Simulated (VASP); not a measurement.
# Relaxed cell of BaZn2As2: a test of cutoff and mesh, part 2 of 2

How far does the relaxed cell of BaZn2As2 depend on cutoff and k mesh? The starting structure is a computed structure from the Materials Project. The first relaxation on each setting starts from this cell expanded by 3 % in volume.

VASP 6.6.1.

Results so far: reference 22.41 Å³ an atom; a cutoff of 280 eV 22.28 Å³ an atom; a 4×4×4 mesh 22.36 Å³ an atom.

### Step 5. Relaxation with a cutoff of 600 eV

Level of this step: PBEsol; plane waves and PAW (Ba_sv, As, Zn) (VASP).

Against step 2 the input has ENCUT = 600. This run starts from the cell of an earlier relaxation, which isn't shown; the restart sets up the plane waves anew.

Input file INCAR:

```
SYSTEM = BaZn2As2
PREC = Accurate
ENCUT = 600
EDIFF = 1E-06
NELM = 100
ISMEAR = 1
SIGMA = 0.15
LREAL = .FALSE.
ALGO = Normal
GGA = PS
NBANDS = 28
LORBIT = 11
LWAVE = .FALSE.
LCHARG = .FALSE.
KPAR = 8
IBRION = 2
NSW = 50
ISIF = 3
EDIFFG = -0.006
```

Input file POSCAR:

```
BaZn2As2
1.0
    0.0000000000     -4.0951950698      0.0000000000
   -4.0951950698      0.0000000000      0.0000000000
    2.0475975349     -2.0475975349     -6.6827833852
Ba As Zn
1 2 2
Direct
    0.0000000000      0.0000000000      0.0000000000
    0.3644178464      0.6355821536      0.2711643071
    0.6355821536      0.3644178464      0.7288356929
    0.2500000000      0.2500000000      0.5000000000
    0.7500000000      0.7500000000      0.5000000000
```

Input file KPOINTS:

```
Automatic mesh
0
Gamma
8 8 8
0 0 0
```

The projector-augmented-wave data sets are Ba_sv, As and Zn (PBE family, release 64).

Run with:

```console
$ mpirun -np 8 vasp_std
```

The log of the run:

```text
[... set-up lines as in an earlier step ...]
 entering main loop
       N       E                     dE             d eps       ncg     rms          rms(c)
DAV:   1     0.327931553430E+03    0.32793E+03   -0.21905E+04  3304   0.191E+03
DAV:   2     0.148156174979E+02   -0.31312E+03   -0.30251E+03  3364   0.390E+02
DAV:   3    -0.189181654058E+02   -0.33734E+02   -0.33178E+02  3880   0.130E+02
DAV:   4    -0.200036602540E+02   -0.10855E+01   -0.10808E+01  4464   0.191E+01
[...]
DAV:  11    -0.187455981964E+02   -0.41654E-04   -0.13599E-04  4520   0.952E-02    0.224E-02
DAV:  12    -0.187456040451E+02   -0.58487E-05   -0.23080E-05  3756   0.518E-02    0.631E-03
DAV:  13    -0.187456042287E+02   -0.18359E-06   -0.27522E-06  3080   0.134E-02
   1 F= -.18745604E+02 E0= -.18745708E+02  d E =-.187456E+02
[...]
reached required accuracy - stopping structural energy minimisation
```

Run time: 38 s. Hardware: 8 MPI ranks of Intel Xeon Platinum 8488C (Sapphire Rapids), shared host; peak memory 3.5 GiB.

From OUTCAR (step 5):

```text
  Total       -0.0021958     -0.0021958      0.0034063      0.0000000     -0.0000000      0.0000000
  in kB       -0.0313906     -0.0313906      0.0486957      0.0000000     -0.0000000      0.0000000
  external PRESSURE =      -0.0046952 kB  Pullay stress =       0.0000000 kB

 POSITION                                       TOTAL-FORCE (eV/Angst)
 -----------------------------------------------------------------------------------
      0.00000      0.00000      0.00000         0.000000     -0.000000      0.000000
     -2.04760     -2.04760     -1.81213         0.000000     -0.000000      0.003571
      0.00000     -4.09520     -4.87065         0.000000     -0.000000     -0.003571
      0.00000     -2.04760     -3.34139        -0.000000      0.000000      0.000000
     -2.04760     -4.09520     -3.34139         0.000000      0.000000      0.000000
 -----------------------------------------------------------------------------------
    total drift:                                0.000000     -0.000000     -0.000000

  FREE ENERGIE OF THE ION-ELECTRON SYSTEM (eV)
  ---------------------------------------------------
  free  energy   TOTEN  =       -18.7456042287 eV

  energy  without entropy=      -18.7459154256  energy(sigma->0) =      -18.74570796

[... 2 parts as in an earlier step ...]

[... 2 further parts left out ...]
[key lines of the parts left out:]
E-fermi :   3.8112
```

With a cutoff of 600 eV the cell ends at 22.415 Å³ an atom, +0.03 % from the reference.

### Step 6. Relaxation with a 10×10×10 mesh

Against step 2 the input has a 10×10×10 mesh. This run starts from the cell of an earlier relaxation, which isn't shown; the restart sets up the plane waves anew.

INCAR, as its differences from that of step 5:

```diff
@@ -2,3 +2,3 @@
 PREC = Accurate
-ENCUT = 600
+ENCUT = 450
 EDIFF = 1E-06
```

Input file POSCAR:

```
BaZn2As2
1.0
    0.0000000000     -4.0925470219      0.0000000000
   -4.0925470219      0.0000000000      0.0000000000
    2.0462735109     -2.0462735109     -6.6903436560
Ba As Zn
1 2 2
Direct
    0.0000000000      0.0000000000      0.0000000000
    0.3643793972      0.6356206028      0.2712412056
    0.6356206028      0.3643793972      0.7287587944
    0.2500000000      0.2500000000      0.5000000000
    0.7500000000      0.7500000000      0.5000000000
```

Input file KPOINTS:

```
Automatic mesh
0
Gamma
10 10 10
0 0 0
```

Run with:

```console
$ mpirun -np 8 vasp_std
```

The log of the run:

```text
[... set-up lines as in an earlier step ...]
 entering main loop
       N       E                     dE             d eps       ncg     rms          rms(c)
DAV:   1     0.286680799452E+03    0.28668E+03   -0.18494E+04  5712   0.155E+03
DAV:   2     0.871376482672E+01   -0.27797E+03   -0.26907E+03  5904   0.338E+02
DAV:   3    -0.191573456207E+02   -0.27871E+02   -0.27377E+02  6700   0.115E+02
DAV:   4    -0.200114887690E+02   -0.85414E+00   -0.85061E+00  7796   0.167E+01
[...]
DAV:  11    -0.187478508366E+02   -0.40915E-04   -0.12886E-04  7892   0.920E-02    0.223E-02
DAV:  12    -0.187478565919E+02   -0.57553E-05   -0.22838E-05  6480   0.511E-02    0.592E-03
DAV:  13    -0.187478567824E+02   -0.19053E-06   -0.27158E-06  5324   0.129E-02
   1 F= -.18747857E+02 E0= -.18748018E+02  d E =-.187479E+02
[...]
reached required accuracy - stopping structural energy minimisation
```

Run time: 38 s. Hardware: 8 MPI ranks; peak memory 3.1 GiB.

From OUTCAR (step 6):

```text
  Total       -0.0213514     -0.0213514     -0.0288184      0.0000000      0.0000000     -0.0000000
  in kB       -0.3052813     -0.3052813     -0.4120448      0.0000000      0.0000000     -0.0000000
  external PRESSURE =      -0.3408692 kB  Pullay stress =       0.0000000 kB

 POSITION                                       TOTAL-FORCE (eV/Angst)
 -----------------------------------------------------------------------------------
      0.00000      0.00000      0.00000        -0.000000      0.000000      0.000000
     -2.04627     -2.04627     -1.81470         0.000000     -0.000000      0.004423
     -0.00000     -4.09255     -4.87565        -0.000000      0.000000     -0.004423
     -0.00000     -2.04627     -3.34517         0.000000      0.000000     -0.000000
     -2.04627     -4.09255     -3.34517        -0.000000     -0.000000      0.000000
 -----------------------------------------------------------------------------------
    total drift:                               -0.000000     -0.000000     -0.000000

  FREE ENERGIE OF THE ION-ELECTRON SYSTEM (eV)
  ---------------------------------------------------
  free  energy   TOTEN  =       -18.7478567824 eV

  energy  without entropy=      -18.7483408407  energy(sigma->0) =      -18.74801814

[... 1 part as in an earlier step ...]

[... 3 further parts left out ...]
[key lines of the parts left out:]
E-fermi :   3.8235
```

With a 10×10×10 mesh the cell ends at 22.411 Å³ an atom, +0.02 % from the reference.

### Step 7. All runs side by side

```
               run  volume (Å³/atom)  change (%)  pressure left (GPa)  core minutes
         reference            22.407           -                -0.03          23.7
a cutoff of 280 eV            22.275       -0.59                 0.02          15.9
      a 4×4×4 mesh            22.356       -0.23                  0.0          9.47
a cutoff of 600 eV            22.415        0.03                  0.0          37.1
   a 10×10×10 mesh            22.411        0.02                -0.03          47.3
```

Core minutes are wall time times ranks, summed over the relaxations behind a row (those for a bulk modulus apart), on shared hosts.

### Step 8. What came out

```
volume of the reference                          : 22.41 Å³/atom
volume against the reference, a cutoff of 280 eV : -0.59 %
volume against the reference, a 4×4×4 mesh       : -0.23 %
volume against the reference, a cutoff of 600 eV : +0.03 %
volume against the reference, a 10×10×10 mesh    : +0.02 %
```

In words: The volume moves most with a cutoff of 280 eV: -0.59 % against the reference (450 eV, 8×8×8 mesh). On finer settings it changes by +0.03 % with a cutoff of 600 eV and +0.02 % with a 10×10×10 mesh. The axes move most with a 4×4×4 mesh: a by +0.2 % and c by -0.6 %, which partly cancels in the volume. The relaxations stop with up to 0.03 GPa left, which at a bulk modulus of 50 GPa, to name a scale, is 0.07 % of the volume, and more along a soft axis. That understates it: a restart alone still moved the volume by up to 0.4 %. A cell that shrinks at the lower cutoff is the usual mark of Pulay stress, the error that a plane-wave basis makes when it is kept while the volume changes. Further runs on this material are not shown.

[Lines on the potential files, build, host, timing and source positions are cut from VASP's logs without a mark.]

[Logs are printed without paths, hosts, clocks, repeated set-up lines and the standing remarks that a program may print on its own settings, such as how far it seeks lower states.]

[Hosts, paths, dates, database ids (printed as entryN), source tags and the programs' standing remarks are cut or masked in the printed files.]
